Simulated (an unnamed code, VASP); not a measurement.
## AlGaP2: VASP beside the unnamed code

Aim: how closely do two programs agree when they are given the same cell, functional and k mesh? The cell is taken from a series of runs on this material, whose earlier steps may have relaxed, scaled, displaced or heated it; both programs get it as it stands.

Method: plane waves, with VASP 6.6.1 beside it; PBEsol, in the unnamed code.

### 1. The structure

It takes space group P-4m2 (No. 115, tetragonal). Conventional cell: a = 3.859 Å, b = 3.859 Å, c = 5.452 Å, α = 90.00°, β = 90.00°, γ = 90.00°. Al has 4 P at 2.36 Å nearest. Nearest to Ga lie 4 P at 2.36 Å. Nearest to P lie 2 Ga at 2.36 Å and 2 Al at 2.36 Å. Farther neighbours are not listed.

Structure file:

```
Al Ga P
1.0
     3.85908    0.00000    0.00000
     0.00000    3.85908    0.00000
     0.00000    0.00000    5.45235
Al Ga P
1 1 2
Direct
  0.50000 0.50000 0.50000
  0.00000 0.00000 0.00000
  0.00000 0.50000 0.24968
  0.50000 0.00000 0.75032
```

### 2. VASP: zone-centre phonons, PBEsol

Second derivatives magnify differences that forces hide, and they need a tight electronic threshold.

Lines of VASP's logs that name or quote its potential files are left out.

File INCAR:

```
SYSTEM = AlGaP2
PREC = Accurate
ENCUT = 500
EDIFF = 1E-08
NELM = 120
ISMEAR = -1
SIGMA = 0.1
LREAL = .FALSE.
ALGO = Normal
GGA = PS
NELECT = 25.6
NBANDS = 18
LORBIT = 11
LWAVE = .FALSE.
LCHARG = .FALSE.
ISIF = 2
IBRION = 8
LASPH = .TRUE.
GGA_COMPAT = .FALSE.
KPAR = 2
```

File POSCAR:

```
AlGaP2
1.0
    3.8590823441      0.0000000000      0.0000000000
    0.0000000000      3.8590823441      0.0000000000
    0.0000000000      0.0000000000      5.4523478643
Al Ga P
1 1 2
Direct
    0.5000000000      0.5000000000      0.5000000000
    0.0000000000      0.0000000000      0.0000000000
    0.0000000000      0.5000000000      0.2496783549
    0.5000000000      0.0000000000      0.7503216451
```

File KPOINTS:

```
Automatic mesh
0
Gamma
10 10 6
0 0 0
```

The projector-augmented-wave data sets are Al, Ga_d and P (PBE family, release 64).

Run with:

```
$ mpirun -np 2 vasp_std
```

Numbers of over 12 decimals in the logs are rounded to 6 here.

Output:

```text
[banner, memory and clock lines left out]
running    2 mpi-ranks, on    1 nodes
 distrk:  each k-point on    1 cores,    2 groups
 distr:  one band on    1 cores,    1 groups

 POSCAR found type information on POSCAR AlGaP
 POSCAR found :  3 types and       4 ions
|                                                                             |
|               ----> ADVICE to this user running VASP <----                  |
|                                                                             |
|     You enforced a specific xc type in the INCAR file but a different       |
|     [... a line on the potential file left out ...]
|     I HOPE YOU KNOW WHAT YOU ARE DOING!                                     |
|                                                                             |

 LDA part: xc-table for (Slater+PW92), standard interpolation
 POSCAR, INCAR and KPOINTS ok, starting setup
 FFT: planning ... GRIDC
 FFT: planning ... GRID_SOFT
 FFT: planning ... GRID
 WAVECAR not read
 entering main loop
       N       E                     dE             d eps       ncg     rms          rms(c)
DAV:   1     0.124486413603E+03    0.12449E+03   -0.11343E+04  3114   0.154E+03
DAV:   2    -0.103418748615E+02   -0.13483E+03   -0.13038E+03  3378   0.322E+02
DAV:   3    -0.226199408013E+02   -0.12278E+02   -0.12061E+02  3664   0.876E+01
DAV:   4    -0.229941680660E+02   -0.37423E+00   -0.37076E+00  4122   0.146E+01
DAV:   5    -0.230008303570E+02   -0.66623E-02   -0.66604E-02  4222   0.185E+00BRMIX: very serious problems
 the old and the new charge density differ
 old charge density:    26.00000 new   25.60000
BRMIX: very serious problems
 the old and the new charge density differ
 old charge density:    26.00000 new   25.60000
    0.572E+00
DAV:   6    -0.226674264750E+02    0.33340E+00   -0.73004E-01  4732   0.151E+01    0.358E+00
DAV:   7    -0.225972978515E+02    0.70129E-01   -0.34960E-01  3686   0.321E+00    0.114E+00
DAV:   8    -0.225934745617E+02    0.38233E-02   -0.29131E-02  4118   0.205E+00    0.318E-01
DAV:   9    -0.225936663369E+02   -0.19178E-03   -0.22058E-03  4254   0.577E-01    0.999E-02
DAV:  10    -0.225936817626E+02   -0.15426E-04   -0.16329E-04  4496   0.105E-01    0.391E-02
DAV:  11    -0.225937320415E+02   -0.50279E-04   -0.54992E-05  3506   0.469E-02    0.980E-03
DAV:  12    -0.225937325678E+02   -0.52632E-06   -0.26174E-06  4406   0.118E-02    0.759E-03
DAV:  13    -0.225937329694E+02   -0.40157E-06   -0.81929E-07  3578   0.476E-03    0.147E-03
DAV:  14    -0.225937329392E+02    0.30222E-07   -0.72687E-08  4324   0.243E-03    0.608E-04
DAV:  15    -0.225937329600E+02   -0.20857E-07   -0.69045E-09  2518   0.707E-04    0.397E-04
DAV:  16    -0.225937329556E+02    0.43974E-08   -0.10284E-09  2148   0.310E-04
   1 F= -.22593733E+02 E0= -.22573335E+02  d E =-.407954E-01
 Linear response reoptimize wavefunctions to high precision
DAV:   1    -0.225937329512E+02    0.44088E-08   -0.47728E-10  2454   0.180E-04
DAV:   2    -0.225937329512E+02   -0.24556E-10   -0.84947E-11  2054   0.893E-05
 Linear response DOF=           7
 Linear response progress:
  Degree of freedom:   1/  7
       N       E                     dE             d eps       ncg     rms          rms(c)
RMM:   1    -0.787869767406E-02   -0.78787E-02    0.69202E-03 15291   0.517E-01
RMM:   2    -0.685018568268E-02    0.10285E-02   -0.10142E-03 13228   0.166E-01    0.907E-02
RMM:   3    -0.676141578584E-02    0.88770E-04   -0.19773E-04 14225   0.658E-02    0.482E-02
RMM:   4    -0.679065616019E-02   -0.29240E-04   -0.11560E-04 14317   0.415E-02    0.107E-02
RMM:   5    -0.676429192859E-02    0.26364E-04   -0.80199E-06 14175   0.160E-02    0.272E-03
RMM:   6    -0.676574418873E-02   -0.14523E-05   -0.10214E-06 14195   0.551E-03    0.120E-03
RMM:   7    -0.676348624995E-02    0.22579E-05   -0.35687E-07 14351   0.310E-03    0.279E-04
RMM:   8    -0.676332316080E-02    0.16309E-06   -0.11184E-07 14689   0.126E-03    0.218E-04
RMM:   9    -0.676303320482E-02    0.28996E-06   -0.91223E-08 14758   0.563E-04    0.845E-05
RMM:  10    -0.676334728859E-02   -0.31408E-06   -0.11560E-07 14754   0.294E-04    0.410E-05
RMM:  11    -0.676332303579E-02    0.24253E-07   -0.95720E-08 15168   0.129E-04    0.124E-05
RMM:  12    -0.676331321379E-02    0.98220E-08   -0.89505E-08 15408   0.769E-05    0.123E-05
 first order change of Fermi-energy   0.66600E-05
 force on displaced ion       1 direction 1 :  -8.893   0.000  -0.000
 Linear response progress:
  Degree of freedom:   2/  7
       N       E                     dE             d eps       ncg     rms          rms(c)
RMM:   1    -0.130881982917E-01   -0.13088E-01   -0.11820E-02 12142   0.608E-01
RMM:   2    -0.859438455954E-02    0.44938E-02   -0.20596E-03  9758   0.227E-01    0.105E-01
RMM:   3    -0.846279052653E-02    0.13159E-03   -0.26983E-04 10756   0.930E-02    0.525E-02
[...]
first order change of Fermi-energy  -0.24172E-05
 force on displaced ion       1 direction 3 :   0.000   0.000 -10.953
 Linear response progress:
  Degree of freedom:   3/  7
       N       E                     dE             d eps       ncg     rms          rms(c)
RMM:   1    -0.165935183699E+00   -0.16594E+00    0.83070E-02  8755   0.871E+00
RMM:   2    -0.165743531220E+00    0.19165E-03   -0.41189E-02 12783   0.143E+00    0.660E-02
[...]
first order change of Fermi-energy   0.11788E-04
 force on displaced ion       2 direction 3 :   0.000   0.000 -10.139
 Linear response progress:
  Degree of freedom:   5/  7
       N       E                     dE             d eps       ncg     rms          rms(c)
RMM:   1    -0.537065317963E-01   -0.53707E-01    0.19167E-02 15846   0.127E+00
RMM:   2    -0.496789405804E-01    0.40276E-02   -0.34831E-03 12829   0.370E-01    0.112E-01
RMM:   3    -0.498923637246E-01   -0.21342E-03   -0.41704E-04 13905   0.123E-01    0.545E-02
RMM:   4    -0.502252024449E-01   -0.33284E-03   -0.15485E-04 13954   0.598E-02    0.150E-02
RMM:   5    -0.502374140128E-01   -0.12212E-04   -0.14987E-05 14671   0.220E-02    0.713E-03
RMM:   6    -0.502279588317E-01    0.94552E-05   -0.25268E-06 14104   0.787E-03    0.437E-03
RMM:   7    -0.502344650270E-01   -0.65062E-05   -0.86625E-07 14584   0.356E-03    0.973E-04
RMM:   8    -0.502316823172E-01    0.27827E-05   -0.42239E-07 14666   0.141E-03    0.542E-04
RMM:   9    -0.502309616480E-01    0.72067E-06   -0.38881E-07 14874   0.627E-04    0.270E-04
RMM:  10    -0.502315866420E-01   -0.62499E-06   -0.40188E-07 14873   0.343E-04    0.485E-05
RMM:  11    -0.502314531595E-01    0.13348E-06   -0.35995E-07 15490   0.221E-04    0.176E-05
RMM:  12    -0.502314417028E-01    0.11457E-07   -0.37699E-07 15350   0.175E-04    0.207E-05
RMM:  13    -0.502314257020E-01    0.16001E-07   -0.42725E-07 15731   0.157E-04    0.469E-06
RMM:  14    -0.502314108000E-01    0.14902E-07   -0.29526E-07 14960   0.150E-04    0.122E-06
RMM:  15    -0.502314187713E-01   -0.79713E-08   -0.51029E-07 14265   0.147E-04    0.824E-07
RMM:  16    -0.502314074379E-01    0.11333E-07   -0.30671E-07 14041   0.146E-04    0.359E-07
RMM:  17    -0.502314191977E-01   -0.11760E-07   -0.48466E-07 14097   0.146E-04    0.183E-07
RMM:  18    -0.502314080025E-01    0.11195E-07   -0.25090E-07 14109   0.145E-04    0.187E-07
RMM:  19    -0.502314184513E-01   -0.10449E-07   -0.49088E-07 14249   0.145E-04    0.149E-07
RMM:  20    -0.502314096792E-01    0.87720E-08   -0.33050E-07 14161   0.145E-04    0.134E-07
RMM:  21    -0.502314215956E-01   -0.11916E-07   -0.53658E-07 14180   0.145E-04    0.105E-07
RMM:  22    -0.502314077859E-01    0.13810E-07   -0.27746E-07 14229   0.145E-04    0.117E-07
RMM:  23    -0.502314222911E-01   -0.14505E-07   -0.56169E-07 14286   0.145E-04    0.108E-07
RMM:  24    -0.502314104186E-01    0.11872E-07   -0.28146E-07 14328   0.145E-04    0.108E-07
 first order change of Fermi-energy  -0.98788E-05
 force on displaced ion       3 direction 1 : -10.093   0.000   0.001
 Linear response progress:
  Degree of freedom:   6/  7
       N       E                     dE             d eps       ncg     rms          rms(c)
RMM:   1    -0.532198669695E-01   -0.53220E-01    0.68526E-03 16565   0.176E+00
RMM:   2    -0.487167646533E-01    0.45031E-02   -0.67049E-03 12356   0.506E-01    0.112E-01
RMM:   3    -0.488544561784E-01   -0.13769E-03   -0.61201E-04 14088   0.174E-01    0.519E-02
RMM:   4    -0.491153831647E-01   -0.26093E-03   -0.14376E-04 13987   0.743E-02    0.142E-02
RMM:   5    -0.491458071438E-01   -0.30424E-04   -0.15435E-05 14539   0.263E-02    0.589E-03
RMM:   6    -0.491242979520E-01    0.21509E-04   -0.26086E-06 14391   0.103E-02    0.340E-03
RMM:   7    -0.491269756599E-01   -0.26777E-05   -0.42053E-07 14760   0.346E-03    0.263E-03
RMM:   8    -0.491259376555E-01    0.10380E-05   -0.23644E-07 14133   0.176E-03    0.168E-04
RMM:   9    -0.491247960938E-01    0.11416E-05   -0.92156E-08 14934   0.667E-04    0.851E-05
RMM:  10    -0.491244801645E-01    0.31593E-06   -0.11642E-07 15029   0.334E-04    0.283E-05
RMM:  11    -0.491246495662E-01   -0.16940E-06   -0.10276E-07 15267   0.216E-04    0.705E-06
RMM:  12    -0.491246091043E-01    0.40462E-07   -0.73686E-08 15690   0.172E-04    0.789E-06
RMM:  13    -0.491246336642E-01   -0.24560E-07   -0.26314E-07 15653   0.155E-04    0.557E-07
RMM:  14    -0.491246252434E-01    0.84208E-08   -0.10888E-07 15383   0.149E-04    0.334E-07
RMM:  15    -0.491246367386E-01   -0.11495E-07   -0.15660E-07 14424   0.146E-04    0.269E-07
RMM:  16    -0.491246239806E-01    0.12758E-07   -0.49967E-08 14250   0.145E-04    0.247E-07
RMM:  17    -0.491246357462E-01   -0.11766E-07   -0.15670E-07 14321   0.145E-04    0.221E-07
RMM:  18    -0.491246222765E-01    0.13470E-07   -0.90411E-09 14441   0.145E-04    0.218E-07
RMM:  19    -0.491246366573E-01   -0.14381E-07   -0.94574E-08 14418   0.145E-04    0.156E-07
RMM:  20    -0.491246230032E-01    0.13654E-07   -0.51627E-08 14462   0.145E-04    0.151E-07
RMM:  21    -0.491246341744E-01   -0.11171E-07   -0.15396E-07 14517   0.145E-04    0.145E-07
RMM:  22    -0.491246233558E-01    0.10819E-07   -0.48530E-08 14637   0.145E-04    0.129E-07
RMM:  23    -0.491246325293E-01   -0.91735E-08   -0.12883E-07 14673   0.145E-04    0.101E-07
RMM:  24    -0.491246232581E-01    0.92711E-08   -0.78662E-08 14791   0.145E-04    0.124E-07
 first order change of Fermi-energy   0.12403E-03
 force on displaced ion       3 direction 2 :   0.000  -8.782  -0.001
 Linear response progress:
  Degree of freedom:   7/  7
       N       E                     dE             d eps       ncg     rms          rms(c)
RMM:   1    -0.602991716114E-01   -0.60299E-01    0.21217E-02 11348   0.162E+00
RMM:   2    -0.560424203401E-01    0.42568E-02   -0.52444E-03  9734   0.435E-01    0.114E-01
RMM:   3    -0.561688575817E-01   -0.12644E-03   -0.62975E-04 10583   0.157E-01    0.522E-02
RMM:   4    -0.563590866486E-01   -0.19023E-03   -0.15041E-04 10514   0.714E-02    0.181E-02
RMM:   5    -0.564062266309E-01   -0.47140E-04   -0.16893E-05 11147   0.294E-02    0.650E-03
RMM:   6    -0.563983866897E-01    0.78399E-05   -0.18956E-06 10568   0.102E-02    0.470E-03
RMM:   7    -0.563991489743E-01   -0.76228E-06   -0.42793E-07 11115   0.411E-03    0.878E-04
RMM:   8    -0.563986002286E-01    0.54875E-06   -0.62533E-08 11168   0.160E-03    0.475E-04
RMM:   9    -0.563985084622E-01    0.91766E-07   -0.33043E-08 10913   0.729E-04    0.656E-05
RMM:  10    -0.563985402221E-01   -0.31760E-07   -0.43134E-09 11461   0.360E-04    0.186E-05
RMM:  11    -0.563984429037E-01    0.97318E-07    0.85738E-09 11609   0.228E-04    0.605E-06
RMM:  12    -0.563984571587E-01   -0.14255E-07    0.26133E-08 11481   0.181E-04    0.370E-06
RMM:  13    -0.563984607448E-01   -0.35861E-08   -0.67619E-08 12031   0.163E-04    0.178E-06
 first order change of Fermi-energy  -0.21646E+00
 force on displaced ion       3 direction 3 :   0.000   0.000 -10.543
 Linear response finished
```

(Part 1 of 2 ends here.)

[Lines on the potential files, build, host, timing and source positions are cut from VASP's logs without a mark.]

[Logs are printed without paths, hosts, clocks, repeated set-up lines and the standing remarks that a program may print on its own settings, such as how far it seeks lower states.]

[Hosts, paths, dates, database ids (printed as entryN), source tags and the programs' standing remarks are cut or masked in the printed files.]

[VASP runs that did not converge can be left out without a line of their own.]
